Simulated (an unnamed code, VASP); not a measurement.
## Cross-check of Si62As (As-vacancy pair (E centre) in Si) between VASP and the unnamed code

Wanted: the spread between two codes on one cell, functional and k mesh. The cell is taken from a series of runs on this material, whose earlier steps may have relaxed, scaled, displaced or heated it; both programs get it as it stands.

Main program and level: unnamed code; plane waves, with VASP 6.6.1 beside it; r2SCAN.

**1. The structure**

The cell holds 63 atoms: 62 Si and 1 As. Cell: a = 10.888 Å, b = 10.888 Å, c = 10.888 Å, α = 90.0°, β = 90.0°, γ = 90.0°. It derives from Si (Si (Fd-3m)). Nearest the centre at fractional (0.312, 0.312, 0.312): As63 at 0.90 Å, Si47 at 2.70 Å, Si40 at 2.73 Å, Si25 at 2.78 Å, Si5 at 2.93 Å, Si6 at 2.94 Å, Si4 at 2.95 Å, Si21 at 3.77 Å. The cell carries charge −1.

**2. VASP: single point, r2SCAN**

A single point takes one fixed geometry, so differences don't come from the geometry; what else differs is listed under the comparison.

Lines of VASP's logs that name or quote its potential files are left out.

INCAR

```
SYSTEM = Si62As
PREC = Accurate
ENCUT = 440
EDIFF = 1E-06
NELM = 120
ISMEAR = -1
SIGMA = 0.01
LREAL = Auto
ALGO = Normal
METAGGA = R2SCAN
LASPH = .TRUE.
NELECT = 254
NBANDS = 176
LORBIT = 11
LWAVE = .FALSE.
LCHARG = .FALSE.
ISIF = 2
ISYM = 0
GGA_COMPAT = .FALSE.
EFERMI = MIDGAP
LMIXTAU = .TRUE.
KPAR = 4
```

POSCAR

```
Si62As
1.0
   10.8884793459      0.0000000000      0.0000000000
    0.0000000000     10.8884793459      0.0000000000
    0.0000000000      0.0000000000     10.8884793459
Si As
62 1
Direct
    0.0009416063      0.9970301426      0.2503729343
    0.0010325729      0.2480963443      0.9993948263
    0.2486175538      0.9987192577      0.0009865967
    0.1246867485      0.1262479740      0.3729224533
    0.1247758863      0.3705572472      0.1286692986
    0.3697437399      0.1246335589      0.1269984277
    0.9989663023      0.9999462505      0.7505011081
    0.0014996275      0.2508247423      0.5019231251
    0.2509750516      0.0030702325      0.4988887909
    0.2495808618      0.2529786639      0.7463805378
    0.1268299001      0.1249264437      0.8728529679
    0.1242943684      0.3814390111      0.6249292898
    0.3767626977      0.1411303980      0.6101200977
    0.3751021317      0.3741235313      0.8761241131
    0.0014723969      0.4995849950      0.2531546515
    0.9988955819      0.7481012756      0.0022891795
    0.2509460583      0.4965580540      0.0054201698
    0.2494050650      0.7441733747      0.2552474081
    0.1239106687      0.6229973934      0.3837650051
    0.1267686887      0.8706001201      0.1271206560
    0.3766202642      0.6077829787      0.1435946416
    0.3750791847      0.8737357823      0.3764789488
    0.9985531024      0.4995457395      0.7546508384
    0.9983636794      0.7524914637      0.5019845805
    0.2552759482      0.4877089436      0.4893843921
    0.2500008807      0.7484569818      0.7508748384
    0.1259334922      0.6237479346      0.8791670219
    0.1259837433      0.8768110957      0.6261515173
    0.3662885021      0.6194703163      0.6217867879
    0.3732522482      0.8742065278      0.8765531458
    0.4981684667      0.0005251007      0.2507216372
    0.4981643821      0.2483547969      0.0029381384
    0.7476431762      0.9978638276      0.0002644448
    0.7557549045      0.2457671638      0.2481583287
    0.6244986121      0.1289089892      0.3731908785
    0.6241760048      0.3707596375      0.1316637353
    0.8780812206      0.1206069798      0.1228715378
    0.8755345266      0.3743760680      0.3767287403
    0.4966725263      0.0054471174      0.7452540250
    0.5016969198      0.2771874751      0.4731871359
    0.7460340214      0.0012797672      0.5013540620
    0.7476460767      0.2499795184      0.7499353917
    0.6227117720      0.1247659135      0.8753165139
    0.6241256601      0.3768493824      0.6229493048
    0.8739927170      0.1252794158      0.6251289411
    0.8721475528      0.3743872123      0.8784201264
    0.5011035470      0.4707769377      0.2800884473
    0.4965887895      0.7428520286      0.0078274256
    0.7458532300      0.4989046203      0.0037669616
    0.7475298322      0.7474427014      0.2523788846
    0.6239770795      0.6205190742      0.3793569436
    0.6226808783      0.8728733966      0.1271284324
    0.8739037565      0.6227150335      0.1276307462
    0.8720837272      0.8760281501      0.3767496452
    0.4966994259      0.5003511596      0.7484446754
    0.4967343064      0.7461975765      0.5028301289
    0.7540148178      0.5018614134      0.5042527069
    0.7463500470      0.7503244055      0.7528232011
    0.6212260073      0.6231747244      0.8773316594
    0.6213530783      0.8749387314      0.6256579812
    0.8761025429      0.6277388991      0.6301223732
    0.8743184294      0.8740319414      0.8763891595
    0.2626361090      0.2643148722      0.2667337800
```

KPOINTS

```
Points of the shifted mesh
8
Reciprocal
 0.2500000000  0.2500000000  0.2500000000 1
 0.2500000000  0.2500000000  0.7500000000 1
 0.2500000000  0.7500000000  0.2500000000 1
 0.2500000000  0.7500000000  0.7500000000 1
 0.7500000000  0.2500000000  0.2500000000 1
 0.7500000000  0.2500000000  0.7500000000 1
 0.7500000000  0.7500000000  0.2500000000 1
 0.7500000000  0.7500000000  0.7500000000 1
```

The projector-augmented-wave data sets are Si and As (PBE family, release 64).

Launch:

```console
mpirun -np 8 vasp_std
```

Numbers of over 12 decimals in the logs are rounded to 6 here.

Log:

```text
[banner, memory and clock lines left out]
running    8 mpi-ranks, on    1 nodes
[...]
|                                                                             |
|           W    W    AA    RRRRR   N    N  II  N    N   GGGG   !!!           |
|           W    W   A  A   R    R  NN   N  II  NN   N  G    G  !!!           |
|           W    W  A    A  R    R  N N  N  II  N N  N  G       !!!           |
|           W WW W  AAAAAA  RRRRR   N  N N  II  N  N N  G  GGG   !            |
|           WW  WW  A    A  R   R   N   NN  II  N   NN  G    G                |
|           W    W  A    A  R    R  N    N  II  N    N   GGGG   !!!           |
|                                                                             |
|     For optimal performance we recommend to set                             |
|       NCORE = 2 up to number-of-cores-per-socket                            |
|     NCORE specifies how many cores store one orbital (NPAR=cpu/NCORE).      |
|     This setting can greatly improve the performance of VASP for DFT.       |
[...]
DAV:   5    -0.587585313876E+03   -0.43684E-01   -0.43603E-01  3472   0.119E+00BRMIX: very serious problems
 the old and the new charge density differ
 old charge density:   253.00000 new  254.00000
BRMIX: very serious problems
 the old and the new charge density differ
 old charge density:   253.00000 new  254.00000
BRMIX: very serious problems
 the old and the new charge density differ
 old charge density:   253.00000 new  254.00000
BRMIX: very serious problems
 the old and the new charge density differ
 old charge density:   253.00000 new  254.00000
    0.328E+01
DAV:   6    -0.572918211078E+03    0.14667E+02   -0.38183E+00  3352   0.376E+00    0.221E+01
DAV:   7    -0.543736468111E+03    0.29182E+02   -0.40239E+00  3160   0.450E+00    0.127E+00
DAV:   8    -0.549463525965E+03   -0.57271E+01   -0.46633E+00  3008   0.481E+00    0.157E+00
DAV:   9    -0.549602773733E+03   -0.13925E+00   -0.22227E-01  3536   0.101E+00    0.143E+00
[...]
DAV:  18    -0.549726862955E+03    0.26482E-04   -0.19396E-05  3016   0.132E-02    0.722E-03
DAV:  19    -0.549726858184E+03    0.47705E-05   -0.18265E-06  2096   0.402E-03    0.357E-03
DAV:  20    -0.549726858182E+03    0.23792E-08   -0.94385E-08  1704   0.731E-04
   1 F= -.54972686E+03 E0= -.54972685E+03  d E =-.142581E-04
```

OUTCAR, selected parts (step 2):

```text
  Total        3.3918998     -4.1413207     -4.2926490     -0.1197965      8.5647561      0.0383574
  in kB        4.2097074     -5.1398181     -5.3276325     -0.1486802     10.6297705      0.0476056
  external PRESSURE =      -2.0859144 kB  Pullay stress =       0.0000000 kB

 POSITION                                       TOTAL-FORCE (eV/Angst)
 -----------------------------------------------------------------------------------
      0.01025     10.85614      2.72618         0.007198      0.024664      0.011149
      0.01124      2.70139     10.88189         0.006001      0.008589      0.021414
      2.70707     10.87453      0.01074        -0.084668     -0.006779     -0.006750
      1.35765      1.37465      4.06056        -0.044492     -0.064270     -0.004526
      1.35862      4.03480      1.40101        -0.048166     -0.001169     -0.064693
      4.02595      1.35707      1.38282        -0.003349      0.052311      0.056219
     10.87722     10.88789      8.17182         0.006929      0.019373      0.037280
      0.01633      2.73110      5.46518        -0.014454      0.034776      0.005733
      2.73274      0.03343      5.43214         0.029931      0.037999      0.006918
      2.71756      2.75455      8.12695         0.024898     -0.003493      0.031044
      1.38098      1.36026      9.50404        -0.020498     -0.004194     -0.012238
      1.35338      4.15329      6.80453         0.076188     -0.151183     -0.098542
      4.10237      1.53670      6.64328         0.167129     -0.053194      0.052355
      4.08429      4.07364      9.53966        -0.040136     -0.017699     -0.029123
[...]
-----------------------------------------------------------------------------------
    total drift:                                0.002590      0.003384     -0.008745

  FREE ENERGIE OF THE ION-ELECTRON SYSTEM (eV)
  ---------------------------------------------------
  free  energy   TOTEN  =      -549.7268581821 eV

  energy  without entropy=     -549.7268439239  energy(sigma->0) =     -549.72685105

[... 2 further parts left out ...]
```

The run ends at a pressure of -0.21 GPa, with forces up to 0.36 eV/Å.

[end of part 1 of 2]

[Lines on the potential files, build, host, timing and source positions are cut from VASP's logs without a mark.]

[Logs are printed without paths, hosts, clocks, repeated set-up lines and the standing remarks that a program may print on its own settings, such as how far it seeks lower states.]

[Hosts, paths, dates, database ids (printed as entryN), source tags and the programs' standing remarks are cut or masked in the printed files.]

[VASP runs that did not converge can be left out without a line of their own.]
